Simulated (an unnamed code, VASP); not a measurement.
# InP in two plane-wave programs

Wanted: the spread between two codes on one cell, functional and k mesh. The cell is taken from a series of VASP runs on this material, whose earlier steps may have relaxed, scaled or displaced it; both programs get it as it stands.

Calculated with the unnamed code; plane waves, with VASP 6.6.1 beside it; relaxation of cell and atoms at r2SCAN with rVV10 and relaxation of cell and atoms at HSE06.

### 1. The structure

It takes space group F-43m (No. 216, cubic). Conventional cell: a = 5.869 Å, b = 5.869 Å, c = 5.869 Å, α = 90.00°, β = 90.00°, γ = 90.00°. In has 4 P at 2.54 Å nearest. Nearest to P lie 4 In at 2.54 Å. Farther neighbours are not listed.

### 2. VASP: relaxation of cell and atoms, r2SCAN with rVV10

The relaxed volume is the usual yardstick between codes: its relative difference is about their pressure difference at one cell divided by the bulk modulus.

Lines of VASP's logs that name or quote its potential files are left out.

Input file INCAR:

```
SYSTEM = InP
PREC = Accurate
ENCUT = 450
EDIFF = 1E-07
NELM = 100
ISMEAR = 0
SIGMA = 0.03
LREAL = .FALSE.
ALGO = Normal
METAGGA = R2SCAN
LUSE_VDW = .TRUE.
IVDW_NL = 2
BPARAM = 11.95
CPARAM = 0.0093
LASPH = .TRUE.
NBANDS = 15
LORBIT = 11
LWAVE = .FALSE.
LCHARG = .FALSE.
KPAR = 2
IBRION = 2
NSW = 50
ISIF = 3
EDIFFG = -0.002
```

Input file POSCAR:

```
InP
1.0
    0.0000000000      2.9343500000      2.9343500000
    2.9343500000      0.0000000000      2.9343500000
    2.9343500000      2.9343500000      0.0000000000
In P
1 1
Direct
    0.0000000000      0.0000000000      0.0000000000
    0.7500000000      0.7500000000      0.7500000000
```

Input file KPOINTS:

```
Automatic mesh
0
Gamma
6 6 6
0 0 0
```

The projector-augmented-wave data sets are In_d and P (PBE family, release 64).

On the command line:

```
> mpirun -np 2 vasp_std
```

Numbers of over 12 decimals in the logs are rounded to 6 here.

What it wrote:

```text
[banner, memory and clock lines left out]
running    2 mpi-ranks, on    1 nodes
 distrk:  each k-point on    1 cores,    2 groups
 distr:  one band on    1 cores,    1 groups

 POSCAR found type information on POSCAR InP
 POSCAR found :  2 types and       2 ions
|                                                                             |
|               ----> ADVICE to this user running VASP <----                  |
|                                                                             |
|     You have switched on vdW-DFT.                                           |
|     This routine was written and supplied by Jiri Klimes. We recommend      |
|     that you carefully read and cite the following publications:            |
|       J. Klimes, D.R. Bowler, A. Michelides                                 |
|          J. Phys.: Cond Matt. 22 022201 (2010)                              |
|       J. Klimes, D.R. Bowler, A. Michelides                                 |
|          Phys. Rev. B. 83, 195131 (2011)                                    |
|     and references therein.                                                 |
|                                                                             |

|                                                                             |
|               ----> ADVICE to this user running VASP <----                  |
|                                                                             |
|     You enforced a specific xc type in the INCAR file but a different       |
|     [... a line on the potential file left out ...]
|     I HOPE YOU KNOW WHAT YOU ARE DOING!                                     |
|                                                                             |

 LDA part: xc-table for (None), standard interpolation
 POSCAR, INCAR and KPOINTS ok, starting setup
 FFT: planning ... GRIDC
 FFT: planning ... GRID_SOFT
 FFT: planning ... GRID
 WAVECAR not read
 entering main loop
       N       E                     dE             d eps       ncg     rms          rms(c)
Total rVV10 correction in eV:      0.4575812    20.0131699
Total rVV10 correction in eV:      0.4575812    20.0131699
DAV:   1     0.799361483151E+02    0.79936E+02   -0.78337E+03   480   0.120E+03
DAV:   2    -0.281221832631E+02   -0.10806E+03   -0.10321E+03   501   0.286E+02
DAV:   3    -0.352212133945E+02   -0.70990E+01   -0.70615E+01   634   0.779E+01
DAV:   4    -0.354012320081E+02   -0.18002E+00   -0.17996E+00   626   0.132E+01
DAV:   5    -0.354091771529E+02   -0.79451E-02   -0.79448E-02   720   0.234E+00    0.753E+00
Total rVV10 correction in eV:      0.4650624    20.0131706
Total rVV10 correction in eV:      0.4650624    20.0131706
DAV:   6    -0.318094937420E+02    0.35997E+01   -0.16966E+00   620   0.305E+01    0.395E+00
Total rVV10 correction in eV:      0.4746831    20.0131706
Total rVV10 correction in eV:      0.4746831    20.0131706
DAV:   7    -0.317911522103E+02    0.18342E-01   -0.27254E-01   557   0.410E+00    0.247E+00
Total rVV10 correction in eV:      0.4796832    20.0131706
Total rVV10 correction in eV:      0.4796832    20.0131706
DAV:   8    -0.317993278760E+02   -0.81757E-02   -0.17544E-02   662   0.125E+00    0.109E+00
Total rVV10 correction in eV:      0.4823406    20.0131706
Total rVV10 correction in eV:      0.4823406    20.0131706
DAV:   9    -0.318003969098E+02   -0.10690E-02   -0.23195E-03   575   0.403E-01    0.960E-02
Total rVV10 correction in eV:      0.4823994    20.0131706
Total rVV10 correction in eV:      0.4823994    20.0131706
DAV:  10    -0.318003980347E+02   -0.11249E-05   -0.38859E-04   683   0.215E-01    0.144E-01
Total rVV10 correction in eV:      0.4825625    20.0131706
Total rVV10 correction in eV:      0.4825625    20.0131706
DAV:  11    -0.318004200979E+02   -0.22063E-04   -0.33866E-05   663   0.423E-02    0.114E-01
Total rVV10 correction in eV:      0.4826872    20.0131706
Total rVV10 correction in eV:      0.4826872    20.0131706
DAV:  12    -0.318004146727E+02    0.54251E-05   -0.38969E-05   599   0.969E-02    0.860E-02
Total rVV10 correction in eV:      0.4826581    20.0131706
Total rVV10 correction in eV:      0.4826581    20.0131706
DAV:  13    -0.318004143454E+02    0.32738E-06   -0.25423E-06   634   0.165E-02    0.481E-02
Total rVV10 correction in eV:      0.4826613    20.0131706
Total rVV10 correction in eV:      0.4826613    20.0131706
DAV:  14    -0.318004143715E+02   -0.26193E-07   -0.12622E-07   504   0.494E-03
Total rVV10 correction in eV:      0.4826674    20.0131706
Total rVV10 correction in eV:      0.4826674    20.0131706
Total rVV10 correction in eV:      0.4826708    20.0131706
Total rVV10 correction in eV:      0.4826708    20.0131706
   1 F= -.31800414E+02 E0= -.31800414E+02  d E =-.318004E+02
[...]
2 F= -.31800832E+02 E0= -.31800832E+02  d E =-.417938E-03
[...]
3 F= -.31801272E+02 E0= -.31801272E+02  d E =-.858098E-03
 curvature:  -0.30 expect dE=-0.771E-06 dE for cont linesearch -0.771E-06
 ZBRENT: interpolating
 opt :   0.5876  next Energy=   -31.801273 (dE=-0.859E-03)
 bond charge predicted
       N       E                     dE             d eps       ncg     rms          rms(c)
Total rVV10 correction in eV:      0.4844920    20.0131702
Total rVV10 correction in eV:      0.4844920    20.0131702
DAV:   1    -0.318012846568E+02   -0.12194E-04   -0.27737E-04   613   0.341E-01    0.260E-02
Total rVV10 correction in eV:      0.4845265    20.0131702
Total rVV10 correction in eV:      0.4845265    20.0131702
DAV:   2    -0.318012752284E+02    0.94284E-05   -0.19207E-05   592   0.105E-01    0.834E-03
Total rVV10 correction in eV:      0.4845476    20.0131702
Total rVV10 correction in eV:      0.4845476    20.0131702
DAV:   3    -0.318012733811E+02    0.18473E-05   -0.41059E-06   641   0.471E-02    0.715E-03
Total rVV10 correction in eV:      0.4845473    20.0131702
Total rVV10 correction in eV:      0.4845473    20.0131702
DAV:   4    -0.318012734521E+02   -0.70975E-07   -0.26467E-07   459   0.474E-03
Total rVV10 correction in eV:      0.4845591    20.0131702
Total rVV10 correction in eV:      0.4845591    20.0131702
Total rVV10 correction in eV:      0.4845473    20.0131702
Total rVV10 correction in eV:      0.4845473    20.0131702
   4 F= -.31801273E+02 E0= -.31801273E+02  d E =-.859081E-03
 curvature:  -0.32 expect dE=-0.994E-07 dE for cont linesearch -0.994E-07
 trial: gam= 0.00000 g(F)=  0.881E-45 g(S)=  0.314E-06 ort =-0.313E-04 (trialstep = 0.918E+00)
 search vector abs. value=  0.314E-06
 reached required accuracy - stopping structural energy minimisation
```

From OUTCAR (step 2):

```text
ion  position               nearest neighbor table
   1  0.000  0.000  0.000-   2 2.54   2 2.54   2 2.54   2 2.54
   2  0.750  0.750  0.750-   1 2.54   1 2.54   1 2.54   1 2.54

  LATTYP: Found a face centered cubic cell.
 ALAT       =     5.8687000000

 Subroutine GETGRP returns: Found 24 space group operations
 (whereof 24 operations were pure point group operations)

The static configuration has the point symmetry T_d .

 Found     16 irreducible k-points:

   k-points           NKPTS =     16   k-points in BZ     NKDIM =     16   number of bands    NBANDS=     15

   dimension x,y,z NGX =    30 NGY =   30 NGZ =   30
   dimension x,y,z NGXF=    60 NGYF=   60 NGZF=   60

   ENCUT  =  450.0 eV  33.07 Ry    5.75 a.u.   7.18  7.18  7.18*2*pi/ulx,y,z

   NELECT =      18.0000    total number of electrons

 k-points in reciprocal lattice and weights: Automatic mesh
   0.00000000  0.00000000  0.00000000       0.005
   0.16666667  0.00000000  0.00000000       0.037
   0.33333333  0.00000000  0.00000000       0.037
   0.50000000  0.00000000  0.00000000       0.019
   0.16666667  0.16666667  0.00000000       0.028
   0.33333333  0.16666667  0.00000000       0.111
   0.50000000  0.16666667  0.00000000       0.111
  -0.33333333  0.16666667  0.00000000       0.111
  -0.16666667  0.16666667  0.00000000       0.056
[...]
-0.33333333  0.33333333  0.16666667       0.111
  -0.33333333  0.50000000  0.16666667       0.056

 average (electrostatic) potential at core
       1-101.3464       2 -85.8834

 E-fermi :   5.0406

 k-point     1 :       0.0000    0.0000    0.0000
  band No.  band energies     occupation
    ...
      5      -9.5814      2.00000
      6      -7.0542      2.00000
      7       4.8664      2.00000
      8       4.8664      2.00000
      9       4.8664      2.00000
     10       5.9309      0.00000
     11       9.2876      0.00000
     12       9.2876      0.00000
     13       9.2876      0.00000
     14      13.8241      0.00000
    ...

 k-point     2 :       0.1667    0.0000    0.0000
  band No.  band energies     occupation
    ...
      5      -9.5809      2.00000
      6      -6.7293      2.00000
      7       2.6971      2.00000
      8       4.5578      2.00000
      9       4.5578      2.00000
     10       6.9881      0.00000
     11       9.6866      0.00000
     12       9.7384      0.00000
     13       9.7384      0.00000
     14      13.8887      0.00000
    ...

 k-point     3 :       0.3333    0.0000    0.0000
  band No.  band energies     occupation
    ...
      5      -9.5748      2.00000
      6      -5.8967      2.00000
      7       0.2325      2.00000
      8       4.0748      2.00000
      9       4.0748      2.00000
     10       6.8309      0.00000
     11      10.0701      0.00000
     12      10.0701      0.00000
     13      11.5112      0.00000
     14      14.1425      0.00000
    ...

  Total       -0.0020816     -0.0020816     -0.0020816     -0.0000000      0.0000000     -0.0000000
  in kB       -0.0654214     -0.0654214     -0.0654214     -0.0000000      0.0000000     -0.0000000
  external PRESSURE =      -0.0654214 kB  Pullay stress =       0.0000000 kB

  energy-cutoff  :      450.00
  volume of cell :       50.98
      direct lattice vectors                 reciprocal lattice vectors
    -0.000000000  2.942989351  2.942989351    -0.169895280  0.169895280  0.169895280
     2.942989351 -0.000000000  2.942989351     0.169895280 -0.169895280  0.169895280
     2.942989351  2.942989351 -0.000000000     0.169895280  0.169895280 -0.169895280

 POSITION                                       TOTAL-FORCE (eV/Angst)
 -----------------------------------------------------------------------------------
      5.88598      2.94299      2.94299         0.000000      0.000000      0.000000
      4.41448      4.41448      4.41448        -0.000000     -0.000000     -0.000000
 -----------------------------------------------------------------------------------
    total drift:                                0.000002      0.000002      0.000002

  FREE ENERGIE OF THE ION-ELECTRON SYSTEM (eV)
  ---------------------------------------------------
  free  energy   TOTEN  =       -31.8012734521 eV

  energy  without entropy=      -31.8012734521  energy(sigma->0) =      -31.80127345

 reached required accuracy - stopping structural energy minimisation

 total charge
# of ion       s       p       d       tot
------------------------------------------
    1        0.814   0.791   9.901  11.506
    2        1.016   1.509   0.000   2.525
--------------------------------------------------
tot          1.830   2.300   9.901  14.031

[... 3 further parts left out ...]
```

CONTCAR:

```
InP
   1.00000000000000
    -0.0000000000000000    2.9429893508188920    2.9429893508188920
     2.9429893508188920   -0.0000000000000000    2.9429893508188920
     2.9429893508188920    2.9429893508188920   -0.0000000000000000
  In              P
     1     1
Direct
     0.0000000000000000    1.0000000000000000    1.0000000000000000
     0.7500000000000000    0.7500000000000000    0.7500000000000000
```

The run keeps the 24 symmetry operations of its start, so it cannot find a distortion of lower symmetry.

### 3. The unnamed code: relaxation of cell and atoms, r2SCAN with rVV10

The unnamed code runs on its default PAW (the set named soft_2) files.

The same cell, functional, mesh and smearing now go to the unnamed code, which takes its cutoff from its data sets.

Input file input.yaml:

```yaml
crystal:
  lattice:
    - [0.0, 2.93435, 2.93435]
    - [2.93435, 0.0, 2.93435]
    - [2.93435, 2.93435, 0.0]
  atoms:
    - { symbol: In, position: [0.0, 0.0, 0.0] }
    - { symbol: P, position: [0.75, 0.75, 0.75] }
hamiltonian:
  xc: r2scan
  pseudopotentials: { kind: paw }
  dispersion: rvv10
kpoints:
  mp_grid: { grid: [6, 6, 6] }
scf:
  occupations: { method: gaussian, width: 0.03 }
relax:
  f_tol: 0.01
  max_steps: 60
  cell: { stress_tol: 0.05 }
output:
  forces: true
  stress: true
```

On the command line:

```
> dft run input.yaml --threads 4 --pin off --max-ram 9216MiB --backend cpu --events-out ev --progress --plain --runs-dir out
```

What it wrote:

```text
Engine: dft, x86_64-unknown-linux-gnu
Pseudopotentials: kind: paw
Pseudopotential: In, paw, valence charge 13, recommended cutoff 500 eV (meta_gga), In.paw
Pseudopotential: P, paw, valence charge 5, recommended cutoff 500 eV (meta_gga), P.paw
Functional definition: r2SCAN+rVV10
  parameter k0 = 0.174
  parameter k1 = 0.065
  parameter a1 = 4.9479
  exchange = r2scan_x(k0 = k0, k1 = k1, a1 = a1)
  correlation = r2scan_c + rvv10(11.95, 0.0093)
Crystal: 2 atoms, lattice volume = 50.532 Å³
Basis set: ecut = 500 eV, 1243 PW (Γ), exchange–correlation on 144×144×144 points (64 copies of the dense FFT grid, shifted against one another)
Bands: 13, of which v1, the nominal top of the filled ones, is band 9 counted from 1 (8 counted from 0)
Symmetry: 24 space group operations
Space group: F-43m (ITA 216), of the structure as read, at distance tolerance 3.7e-5 Å
k-points: 16 of 216 (time reversal used)
Non-local potential: In, projectors of the file, l = 0: 2, l = 1: 2, l = 2: 2, l = 3: 2
Non-local potential: P, projectors of the file, l = 0: 2, l = 1: 2, l = 2: 2
PAW form: soft (Blöchl's): semilocal exchange-correlation on the pseudo side does not see the compensation charge
rVV10 density: all electrons in the spheres
PAW frozen core: In, regenerated for the run's functional (the file was generated under x = pbe(κ = 0.804, μ = 0.219515), c = pbe(β = 0.066725))
PAW frozen core: P, regenerated for the run's functional (the file was generated under x = pbe(κ = 0.804, μ = 0.219515), c = pbe(β = 0.066725))
PAW one-centre angular grid: In, 590 points (default); XC on 289 of its mesh's 2783 points in the sphere
PAW one-centre angular grid: P, 302 points (default); XC on 160 Gauss nodes
Initial density: superposition of atomic densities (neutral atoms: chi_scale 0, normalization atom), corrected by the library's trained network
Initial wavefunctions: pseudopotential atomic-orbital guess
Functional: x = r2scan, c = r2scan + rvv10(b = 11.95, C = 0.0093); τ floored in thin density (d = 2e-4 eV/Å³)
SCF iter   1: F=—  HF=-6369.299072 eV  |F-HF|=—  |Δ(HF+E_count)|=         —  Δρ=6.87e-3  dr2=2.02e-2  dr2_τ=1.08e-2  ethr=1.77e-3  ⟨swp⟩=6.2  Hψ=1427  notcnv=0
preconditioner: auto → none  [insulator: Δε(μ)=1.044 eV  Ē_g=15.499 eV  σ=0.030 eV  W_gap=1.00  n_scr=14 (ndim 8)  ℏωp=22.2 eV  f_vac=0.020  D(μ)=0.00/eV (n_scr^D=0)  ε∞_Penn≈3.0]
SCF iter   2: F=—  HF=-6369.306135 eV  |F-HF|=—  |Δ(HF+E_count)|=   7.06e-3  Δρ=1.88e-3  dr2=2.18e-3  dr2_τ=1.20e-4  ethr=1.12e-4  ⟨swp⟩=3.0  Hψ=599  notcnv=0
SCF iter   3: F=—  HF=-6369.306033 eV  |F-HF|=—  |Δ(HF+E_count)|=   1.02e-4  Δρ=1.13e-3  dr2=3.95e-4  dr2_τ=1.05e-5  ethr=1.21e-5  ⟨swp⟩=3.0  Hψ=363  notcnv=0
SCF iter   4: F=—  HF=-6369.306113 eV  |F-HF|=—  |Δ(HF+E_count)|=   8.03e-5  Δρ=4.12e-4  dr2=5.51e-5  dr2_τ=1.02e-6  ethr=2.20e-6  ⟨swp⟩=1.2  Hψ=217  notcnv=0
SCF iter   5: F=—  HF=-6369.306129 eV  |F-HF|=—  |Δ(HF+E_count)|=   1.59e-5  Δρ=6.96e-5  dr2=1.86e-6  dr2_τ=4.57e-8  ethr=3.06e-7  ⟨swp⟩=2.1  Hψ=261  notcnv=0
SCF iter   6: F=-6369.306129 eV  HF=-6369.306129 eV  |F-HF|=1.29e-9  |Δ(HF+E_count)|=   3.25e-7  Δρ=1.30e-5  dr2=5.65e-8  dr2_τ=1.10e-9  ethr=5.56e-10  ⟨swp⟩=4.1  Hψ=880  notcnv=0
SCF 1 converged in 6 iterations: F = -6369.306129 eV  dr2 = 5.65e-8
  greatest PAW one-centre occupation: 0.981 electrons in one spin orbital (limit 2), on the In atom at site 0 (counted from 0), in its partial waves of l = 2
relax step   1: F+E_penalty+E_count = -6369.30612926 eV  Δ(F+E_penalty+E_count) = +0.000e0 eV  max|allowed force component| = 2.405e-16 eV/Å  Δτ_max = 0.0000 Å  P = +0.635 GPa  Ω = 50.532 Å³  (6 SCF iters, dr2 threshold 1.00e-7 eV, accepted)
[...]
relax step   2: F+E_penalty+E_count = -6369.30690654 eV  Δ(F+E_penalty+E_count) = -7.773e-4 eV  max|allowed force component| = 7.401e-17 eV/Å  Δτ_max = 0.0000 Å  P = -0.143 GPa  Ω = 51.080 Å³  energy of the carried Pulay correction = -5.126e-5 eV  (5 SCF iters, dr2 threshold 2.00e-7 eV, accepted)
[...]
relax step   3: F+E_penalty+E_count = -6369.30696191 eV  Δ(F+E_penalty+E_count) = -5.537e-5 eV  max|allowed force component| = 7.864e-17 eV/Å  Δτ_max = 0.0000 Å  P = -0.002 GPa  Ω = 50.978 Å³  energy of the carried Pulay correction = -4.180e-5 eV  (4 SCF iters, dr2 threshold 5.10e-8 eV, accepted)
[...]
relax step   4: F+E_penalty+E_count = -6369.30700473 eV  Δ(F+E_penalty+E_count) = -4.282e-5 eV  max|allowed force component| = 8.095e-17 eV/Å  Δτ_max = 0.0000 Å  P = -0.001 GPa  Ω = 50.978 Å³  stress off target by 1.25e-3 GPa  SCF on the basis re-selected at this cell (its energy is not comparable with the rows above)  (5 SCF iters)
basis re-selected at this cell: Δ(F+E_penalty+E_count) = -4.282e-5 eV, ΔP = +0.001 GPa vs the last step (what re-selecting the basis moved, of the pressure what is left beyond the Pulay correction that the steps carried, after the strain that the cell walked since its last selection, with what the two solves' SCF thresholds leave and, on support functions, any second-order correction that the steps lacked; it is no m [...]
SCF converged after 5 iterations
Free energy (F): -6369.307005 eV
Harris-Foulkes:  -6369.307005 eV  (|F-HF|=1.36e-11)
Internal energy: -6369.307005 eV  (E = F + TS)
E sigma→0 (E₀):  -6369.307005 eV
Fermi energy:    7.178106 eV
--- Per-component energies (eV) ---
  E_band       = -64.151289
  E_kinetic    = 312.862302
  E_local      = -1406.774506  (includes V_loc(G=0)·N_el)
  E_nonlocal   = 401.424800
  E_hartree    = 555.642804
  E_xc         = -256.428965
  E_vxc        = -170.732481  (∫ρ·V_xc dr)
  E_paw        = -4761.370536  (= ΣΔE_a)
  E_vpaw       = -322.424194  (= ΣTr[D̂ρ^β])
  E_aug_tail   = 0.000008  (compensation charges beyond the density's cutoff)
  E_vtau       = 10.207004  (kinetic-family band-sum trace: ∫τ·v_τ [+ j·A + Jᵃ·Aᵃ] dr)
  E_ewald      = -1215.537616
  E_core_change = 0.874704  (= ΣΔE_core)
  E_smearing   = -0.000000  (= −TS)
  E_closure    = -0.000000  (closes the sum)
  Σ components = -6369.307005   (vs F -6369.307005, Δ=0.00e0)
--- Forces (eV/Å), atoms counted from 1 ---
  atom   1  In    -0.00000000     0.00000000     0.00000000
  atom   2  P      0.00000000    -0.00000000    -0.00000000
  max |Σ_I F_I| component: 5.09e-17 eV/Å
--- Stress (GPa, compression-positive) ---
       -0.001252      -0.000000       0.000000
       -0.000000      -0.001252       0.000000
        0.000000       0.000000      -0.001252
  P = ⅓ Tr σ = -0.0013 GPa (-0.013 kbar)
--- Relaxed structure (3 steps of the walk, 3 accepted, 1 SCFs on fresh bases) ---
  F+E_penalty+E_count = -6369.30700473 eV   max|allowed force component| = 8.095e-17 eV/Å   (the final SCF, on the basis selected at the relaxed cell)
  cell:  # Å, volume = 50.9783 Å³
    - [0, 2.942966, 2.942966]
    - [2.942966, 0, 2.942966]
    - [2.942966, 2.942966, 0]
  atoms:
    - { symbol: In, position: [0, 0, 0] }
    - { symbol: P, position: [0.75, 0.75, 0.75] }
```

Elapsed: 8.2 s, on 4 threads of Intel Xeon Platinum 8488C (Sapphire Rapids), shared host; peak memory 0.6 GiB; 26 s of CPU time.

### 4. Comparison

Known differences besides the potentials themselves: VASP keeps PBE cores, the unnamed code makes them for the functional; both relaxations stop at a tolerance, which leaves soft axes loose, and VASP keeps its plane-wave basis; the cutoff is 500 eV in the unnamed code and 450 eV in VASP; the unnamed code adds a Pulay correction to the stress that steers its cell, VASP none. Total energies have different zeros and are not compared.

Both answers:

```csv
quantity,unnamed code,VASP,difference
volume (Å³),50.98,50.98,+0.00 %
"edge a after relaxation, in the typed setting (Å)",4.162,4.162,+0.00 %
```

The walks stopped with 0.00 GPa left in the unnamed code and -0.01 GPa in VASP; each walk ends within a tolerance, so the volume difference is uncertain by about these residues over the bulk modulus, most in soft cells.

(Continued in part 2 of 2.)

[Lines on the potential files, build, host, timing and source positions are cut from VASP's logs without a mark.]

[Logs are printed without paths, hosts, clocks, repeated set-up lines and the standing remarks that a program may print on its own settings, such as how far it seeks lower states.]

[Hosts, paths, dates, database ids (printed as entryN), source tags and the programs' standing remarks are cut or masked in the printed files.]
